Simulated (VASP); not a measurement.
# In3Bi (Pm-3m) in VASP: notebook

In3Bi is run at these levels: PBEsol+D3(BJ), LDA, PBEsol; tasks: relaxation of cell and atoms.

Everything below comes from runs of VASP 6.6.1. Logs are shortened: lines on timing, memory, paths and dates and some standing lists are left out, and cuts for length are marked.

## (1) The cell of the first run

The structure is cubic, space group Pm-3m (No. 221). Conventional cell: a = 4.851 Å, b = 4.851 Å, c = 4.851 Å, α = 90.00°, β = 90.00°, γ = 90.00°. Within 4.5 Å of In (site symmetry 4/mmm) lie 8 In at 3.43 Å and 4 Bi at 3.43 Å. Within 4.5 Å of Bi (site symmetry m-3m) lie 12 In at 3.43 Å.

## (2) Relaxation of cell and atoms, PBEsol+D3(BJ)

INCAR

```
SYSTEM = In3Bi
  ALGO = Normal
  EDIFF = 1E-6
  EDIFFG = -0.03
  ENCUT = 600
  GGA = PS
  IBRION = 2
  ISIF = 3
  ISMEAR = -1
  IVDW = 12
  LASPH = .True.
  LCHARG = .False.
  LREAL = .False.
  LWAVE = .False.
  NELM = 100
  NSW = 80
  PREC = Accurate
  SIGMA = 0.1
```

KPOINTS

```
k-points
0
Gamma
  5 5 5
  0 0 0
```

POSCAR

```
In3Bi
1.0
    4.8507610000      0.0000000000      0.0000000000
    0.0000000000      4.8507610000      0.0000000000
    0.0000000000      0.0000000000      4.8507610000
In Bi
3 1
Direct
    0.0000000000      0.5000000000      0.5000000000
    0.5000000000      0.0000000000      0.5000000000
    0.5000000000      0.5000000000      0.0000000000
    0.0000000000      0.0000000000      0.0000000000
```

Potentials or basis: VASP PAW PBE potentials, release 64 (In_d, Bi_d).

On the command line:

```
$ cat potpaw_PBE.64/In_d/POTCAR potpaw_PBE.64/Bi_d/POTCAR > POTCAR
$ mpirun -np 1 vasp_std > vasp.out
```

OUTCAR:

```text
SYSTEM = In3Bi
   EDIFF = 1E-6
   EDIFFG = -0.03
   ENCUT = 600
   GGA = PS
   IBRION = 2
   ISIF = 3
   ISMEAR = -1
   IVDW = 12
   LASPH = .True.
   LREAL = .False.
   NELM = 100
   NSW = 80
   PREC = Accurate
 IVDW          = 12

 ion  position               nearest neighbor table
   1  0.000  0.500  0.500-   2 3.43   3 3.43   4 3.43   3 3.43   4 3.43   2 3.43   4 3.43   4 3.43
                             2 3.43   3 3.43   3 3.43   2 3.43
   2  0.500  0.000  0.500-   1 3.43   3 3.43   4 3.43   3 3.43   4 3.43   1 3.43   3 3.43   3 3.43
                             1 3.43   4 3.43   4 3.43   1 3.43
   3  0.500  0.500  0.000-   1 3.43   2 3.43   4 3.43   1 3.43   2 3.43   2 3.43   4 3.43   2 3.43
                             1 3.43   4 3.43   1 3.43   4 3.43
   4  0.000  0.000  0.000-   1 3.43   2 3.43   3 3.43   1 3.43   2 3.43   1 3.43   3 3.43   1 3.43
                             2 3.43   3 3.43   2 3.43   3 3.43

  LATTYP: Found a simple cubic cell.
 ALAT       =     4.8507610000

  Lattice vectors:

 A1 = (   4.8507610000,   0.0000000000,   0.0000000000)
 A2 = (   0.0000000000,   4.8507610000,   0.0000000000)
 A3 = (   0.0000000000,   0.0000000000,   4.8507610000)

Analysis of symmetry for initial positions (statically):
=====================================================================
 Subroutine PRICEL returns:
 Original cell was already a primitive cell.

 Routine SETGRP: Setting up the symmetry group for a
 simple cubic supercell.

 Subroutine GETGRP returns: Found 48 space group operations
 (whereof 48 operations were pure point group operations)
 out of a pool of 48 trial point group operations.

The static configuration has the point symmetry O_h .

Analysis of symmetry for dynamics (positions and initial velocities):
=====================================================================
 Subroutine PRICEL returns:
 Original cell was already a primitive cell.

 Routine SETGRP: Setting up the symmetry group for a
 simple cubic supercell.

 Subroutine GETGRP returns: Found 48 space group operations
 (whereof 48 operations were pure point group operations)
 out of a pool of 48 trial point group operations.

The dynamic configuration has the point symmetry O_h .

 Subroutine INISYM returns: Found 48 space group operations
 (whereof 48 operations are pure point group operations),
 and found     1 'primitive' translations

----------------------------------------------------------------------------------------

                                     Primitive cell

  volume of cell :     114.1378

  direct lattice vectors                    reciprocal lattice vectors
     4.850761000  0.000000000  0.000000000     0.206153220  0.000000000  0.000000000
     0.000000000  4.850761000  0.000000000     0.000000000  0.206153220  0.000000000
[... 56 lines left out ...]
   k-points           NKPTS =     10   k-points in BZ     NKDIM =     10   number of bands    NBANDS=     32
   number of dos      NEDOS =    301   number of ions     NIONS =      4
   total plane-waves  NPLWV =  64000
   dimension x,y,z NGX =    40 NGY =   40 NGZ =   40
   dimension x,y,z NGXF=    80 NGYF=   80 NGZF=   80
   ions per type =               3   1
   NGX,Y,Z   is equivalent  to a cutoff of  13.71, 13.71, 13.71 a.u.
   NGXF,Y,Z  is equivalent  to a cutoff of  27.42, 27.42, 27.42 a.u.
 SYSTEM =  In3Bi
   PREC   = accura    normal or accurate (medium, high low for compatibility)
   ISTART =      0    job   : 0-new  1-cont  2-samecut
   ICHARG =      2    charge: 1-file 2-atom 10-const
   ISPIN  =      1    spin polarized calculation?
   LNONCOLLINEAR =      F non collinear calculations
   LSORBIT =      F    spin-orbit coupling
   LASPH  =      T    aspherical Exc in radial PAW
   ENCUT  =  600.0 eV  44.10 Ry    6.64 a.u.   9.69  9.69  9.69*2*pi/ulx,y,z
   NELM   =    100;   NELMIN=  2; NELMDL= -5     # of ELM steps
   EDIFF  = 0.1E-05   stopping-criterion for ELM
   LREAL  =      F    real-space projection
   EDIFFG = -.3E-01   stopping-criterion for IOM
   NSW    =     80    number of steps for IOM
   IBRION =      2    ionic relax: 0-MD 1-quasi-New 2-CG
   NFREE  =      1    steps in history (QN), initial steepest desc. (CG)
   ISIF   =      3    stress and relaxation
   ISYM   =      2    0-nonsym 1-usesym 2-fastsym
   POTIM  = 0.5000    time-step for ionic-motion
   TEBEG  =    0.0;   TEEND  =   0.0 temperature during run
   PSTRESS=    0.0 pullay stress
   NELECT =      54.0000    total number of electrons
   NUPDOWN=      -1.0000    fix difference up-down
   EMIN   =  10.00;   EMAX   =-10.00  energy-range for DOS
   EFERMI =   0.00;   METHOD = LEGACY
   ISMEAR =    -1;   SIGMA  =   0.10  broadening in eV -4-tet -1-fermi 0-gaus
   EFERMI_NEDOS =   21; number of points for ismear=-14 and -15
   IALGO  =     38    algorithm
   IMIX   =      4    mixing-type and parameters
     AMIX     =   0.40;   BMIX     =  1.00
     AMIX_MAG =   1.60;   BMIX_MAG =  1.00
  volume/ion in A,a.u.               =      28.53       192.56
  Fermi-wavevector in a.u.,A,eV,Ry     =   1.275644  2.410618 22.140325  1.627268
  Thomas-Fermi vector in A             =   2.408345
   LORBIT       =      0    0 simple, 1 ext, 2 COOP (PROOUT), +10 PAW based schemes
   GGA     = PS    functional components
   LHFCALC =     F    Hartree Fock is set to
   AEXX    =    0.0000 exact exchange contribution
   IVDW    =    12    specifies the selected vdW correction
   LEPSILON=     F    determine dielectric tensor
   LRPA    =     F    only Hartree local field effects (RPA)
 conjugate gradient relaxation of ions
 non-spin polarized calculation
  energy-cutoff  :      600.00
  volume of cell :      114.14
 maximum number of plane-waves:      3823
 NGX is ok and might be reduce to    40
   NGX = 19   NGY = 19   NGZ = 19

--------------------------------------- Ionic step        1  -------------------------------------------

 number of electron      53.9999975 magnetization

 Free energy of the ion-electron system (eV)
  ---------------------------------------------------
  ext. energy  EPLUGINS =         0.00000000
  ---------------------------------------------------
  free energy    TOTEN  =       -13.13250832 eV

  energy without entropy =      -13.02578997  energy(sigma->0) =      -13.07914915

------------------------ aborting loop because EDIFF is reached ----------------------------------------

 Edisp (eV)   -1.53017

 E8    (eV) :    -1.1037
[... 75 lines left out ...]
--------------------------------------- Ionic step        3  -------------------------------------------

 number of electron      54.0000018 magnetization

 Free energy of the ion-electron system (eV)
  ---------------------------------------------------
  ext. energy  EPLUGINS =         0.00000000
  ---------------------------------------------------
  free energy    TOTEN  =       -13.09766220 eV

  energy without entropy =      -12.98041718  energy(sigma->0) =      -13.03903969

 E-fermi :   8.0563     XC(G=0): -10.6166

 val. band max:        8.0527343223   @ k =   0.4000   0.0000   0.0000
 cond. band min:       8.1065209518   @ k =   0.4000   0.2000   0.2000
 fundamental gap:      0.0537866295
 Fermi energy:         8.0562589176

 k-point     1 :       0.0000    0.0000    0.0000
  band No.  band energies     occupation
      1     -14.7838      2.00000
      2     -14.7838      2.00000
      3     -14.7824      2.00000
      4     -14.7824      2.00000
      5     -14.7824      2.00000
      6      -6.7270      2.00000
[... 374 lines left out ...]
  FREE ENERGIE OF THE ION-ELECTRON SYSTEM (eV)
  ---------------------------------------------------
  free  energy   TOTEN  =       -14.7682568309 eV

  energy  without entropy=      -14.6510118094  energy(sigma->0) =      -14.70963432

 reached required accuracy - stopping structural energy minimisation
```

OSZICAR:

```text
N       E                     dE             d eps       ncg     rms          rms(c)
DAV:   1     0.552675853495E+03    0.55268E+03   -0.29516E+04   640   0.247E+03
DAV:   2     0.414005203549E+02   -0.51128E+03   -0.50695E+03   640   0.557E+02
DAV:   3    -0.111830365425E+02   -0.52584E+02   -0.52251E+02   776   0.205E+02
[... 26 lines left out ...]
DAV:   4    -0.130976742562E+02    0.37594E-04   -0.15811E-04   672   0.113E-01    0.183E-02
DAV:   5    -0.130976650924E+02    0.91638E-05   -0.19532E-05   744   0.279E-02    0.118E-02
DAV:   6    -0.130976635342E+02    0.15582E-05   -0.25686E-06   536   0.101E-02    0.459E-03
DAV:   7    -0.130976620626E+02    0.14716E-05   -0.10026E-06   400   0.730E-03    0.849E-04
DAV:   8    -0.130976621981E+02   -0.13548E-06   -0.97394E-08   344   0.332E-03
   3 F= -.14768257E+02 E0= -.14709634E+02  d E =-.105580E+00
```

Run time: 2.3 min. Hardware: 1 thread of Intel Xeon 8259CL, shared host; peak memory 0.27 GiB.

Results:

```
Free energy                           : -14.7683 eV
Relaxed volume                        : 26.22 Å³/atom
Relaxed cell                          : a = 4.716 Å, b = 4.716 Å, c = 4.716 Å, α = 90.00°, β = 90.00°, γ = 90.00°
Space group after relaxing (to 0.1 Å) : Pm-3m (No. 221)
Energy gained by relaxing             : 26.4 meV/atom
Ionic steps                           : 3
Pressure after relaxing               : 0.0 GPa
Band gap on the k mesh                : zero (bands 27 and 28 overlap by 2.42 eV)
Dispersion energy per atom            : -0.418 eV
```

The path:
| step | energy change (eV) | largest force (eV/Å) | pressure (GPa) | volume (Å³) |
| --- | --- | --- | --- | --- |
| 1 | 0.0000 | 0.0000 | -3.37 | 114.14 |
| 2 | -0.1054 | 0.0000 | 0.19 | 104.50 |
| 3 | -0.1056 | 0.0000 | -0.01 | 104.90 |

Final structure:
```
CELL_PARAMETERS angstrom
4.71618 0.00000 0.00000
0.00000 4.71618 0.00000
0.00000 0.00000 4.71618
ATOMIC_POSITIONS crystal
In 0.00000 0.50000 0.50000
In 0.50000 0.00000 0.50000
In 0.50000 0.50000 0.00000
Bi 0.00000 0.00000 0.00000
```

Levels at points of the mesh, in eV from the Fermi level:
| k point | band 25 | band 26 | band 27 | band 28 | band 29 | band 30 |
| --- | --- | --- | --- | --- | --- | --- |
| (0.00, 0.00, 0.00) | -3.27 | -2.39 | -2.39 | 2.44 | 2.44 | 2.44 |

Caveat: the PAW data sets were made with another functional, which shifts forces and pressure a little; spin-orbit coupling is left out, which moves the levels of the heavy elements.

## (3) Relaxation of cell and atoms, LDA

INCAR

```
SYSTEM = In3Bi
  PREC = Accurate
  ENCUT = 600
  EDIFF = 1E-6
  ISMEAR = -1
  SIGMA = 0.1
  LREAL = .False.
  LASPH = .True.
  NELM = 100
  ALGO = Normal
  ISIF = 3
  LWAVE = .False.
  LCHARG = .False.
  IBRION = 2
  NSW = 80
  EDIFFG = -0.03
```

KPOINTS

```
regular mesh
0
Gamma
  5 5 5
  0 0 0
```

POSCAR is that of step 2.

Potentials or basis: VASP PAW LDA potentials, release 64 (In_d, Bi_d).

On the command line:

```
$ cat potpaw_LDA.64/In_d/POTCAR potpaw_LDA.64/Bi_d/POTCAR > POTCAR
$ mpirun -np 1 vasp_std > vasp.out
```

It took 68 s on 1 thread of Intel Xeon 8259CL, shared host; peak memory 0.22 GiB.

It converged, with:

* Free energy: -14.0617 eV
* Relaxed volume: 26.74 Å³/atom
* Relaxed cell: a = 4.747 Å, b = 4.747 Å, c = 4.747 Å, α = 90.00°, β = 90.00°, γ = 90.00°
* Space group after relaxing (to 0.1 Å): Pm-3m (No. 221)
* Energy gained by relaxing: 13.9 meV/atom
* Ionic steps: 2
* Pressure after relaxing: 0.1 GPa
* Band gap on the k mesh: zero (bands 27 and 28 overlap by 2.31 eV)

Step by step:
| step | energy change (eV) | largest force (eV/Å) | pressure (GPa) | volume (Å³) |
| --- | --- | --- | --- | --- |
| 1 | 0.0000 | 0.0000 | -2.49 | 114.14 |
| 2 | -0.0557 | 0.0000 | 0.13 | 106.97 |

Final structure:
```
In Bi
1.0
     4.74698    0.00000    0.00000
     0.00000    4.74698    0.00000
     0.00000    0.00000    4.74698
In Bi
3 1
Direct
  0.00000 0.50000 0.50000
  0.50000 0.00000 0.50000
  0.50000 0.50000 0.00000
  0.00000 0.00000 0.00000
```

Levels at points of the mesh, in eV from the Fermi level:
```csv
k point,band 25,band 26,band 27,band 28,band 29,band 30
"(0.00, 0.00, 0.00)",-3.16,-2.46,-2.46,2.41,2.41,2.41
```

Caveat: spin-orbit coupling is left out, which moves the levels of the heavy elements.

## (4) Relaxation of cell and atoms, PBEsol

INCAR

```
  PREC = Accurate
  ENCUT = 600
  EDIFF = 1E-6
  ISMEAR = -1
  SIGMA = 0.1
  LREAL = F
  LASPH = T
  NELM = 100
  ALGO = Normal
  ISIF = 3
  LWAVE = F
  LCHARG = F
  GGA = PS
  IBRION = 2
  NSW = 80
  EDIFFG = -0.03
```

KPOINTS

```
regular mesh
0
Gamma
  5 5 5
```

POSCAR is that of step 3.

Potentials or basis: VASP PAW PBE potentials, release 64 (In_d, Bi_d).

On the command line:

```
$ cat potpaw_PBE.64/In_d/POTCAR potpaw_PBE.64/Bi_d/POTCAR > POTCAR
$ mpirun -np 1 vasp_std > vasp.out
```

It took 90 s on 1 thread of Intel Xeon 8259CL, shared host; peak memory 0.26 GiB.

Results (log left out):

```yaml
Free_energy: -13.1444 eV
Relaxed_volume: 27.71 Å³/atom
Relaxed_cell: a = 4.804 Å, b = 4.804 Å, c = 4.804 Å, α = 90.00°, β = 90.00°, γ = 90.00°
Space_group_after_relaxing_to_0.1_Å: Pm-3m (No. 221)
Energy_gained_by_relaxing: 3.0 meV/atom
Ionic_steps: 2
Pressure_after_relaxing: 0.0 GPa
Band_gap_on_the_k_mesh: zero (bands 27 and 28 overlap by 2.23 eV)
```

The path:
```csv
step,energy change (eV),largest force (eV/Å),pressure (GPa),volume (Å³)
1,0.0000,0.0000,-1.13,114.14
2,-0.0119,0.0000,0.02,110.84
```

Final structure:
```
In Bi
1.0
     4.80359    0.00000    0.00000
     0.00000    4.80359    0.00000
     0.00000    0.00000    4.80359
In Bi
3 1
Direct
  0.00000 0.50000 0.50000
  0.50000 0.00000 0.50000
  0.50000 0.50000 0.00000
  0.00000 0.00000 0.00000
```

Levels at points of the mesh, in eV from the Fermi level:
```tsv
k point	band 23	band 24	band 25	band 26	band 27	band 28	band 29	band 30	band 31	band 32
(0.00, 0.00, 0.00)	-3.03	-3.03	-3.03	-2.44	-2.44	2.38	2.38	2.38	3.60	3.60
```

Caveat: the PAW data sets were made with another functional, which shifts forces and pressure a little; spin-orbit coupling is left out, which moves the levels of the heavy elements.

## (5) The runs side by side

| level | potentials or basis | gap on the mesh (eV) | pressure (GPa) | relaxed volume (Å³/atom) |
| --- | --- | --- | --- | --- |
| PBEsol+D3(BJ) | VASP PAW PBE potentials, release 64 (In_d, Bi_d) | none | 0.0 | 26.22 |
| LDA | VASP PAW LDA potentials, release 64 (In_d, Bi_d) | none | 0.1 | 26.74 |
| PBEsol | VASP PAW PBE potentials, release 64 (In_d, Bi_d) | none | 0.0 | 27.71 |

Alike in all rows: task relaxation of cell and atoms; no spin polarisation; cell relaxed; k mesh 5 × 5 × 5; cutoff (eV) 600; smearing fermi-dirac 0.1 eV.

Caveats: spin-orbit coupling is left out, which moves the levels of the heavy elements; the PAW data sets were made with another functional, which shifts forces and pressure a little (at least some runs).

Absolute energies hang on the potentials; compare differences alone.
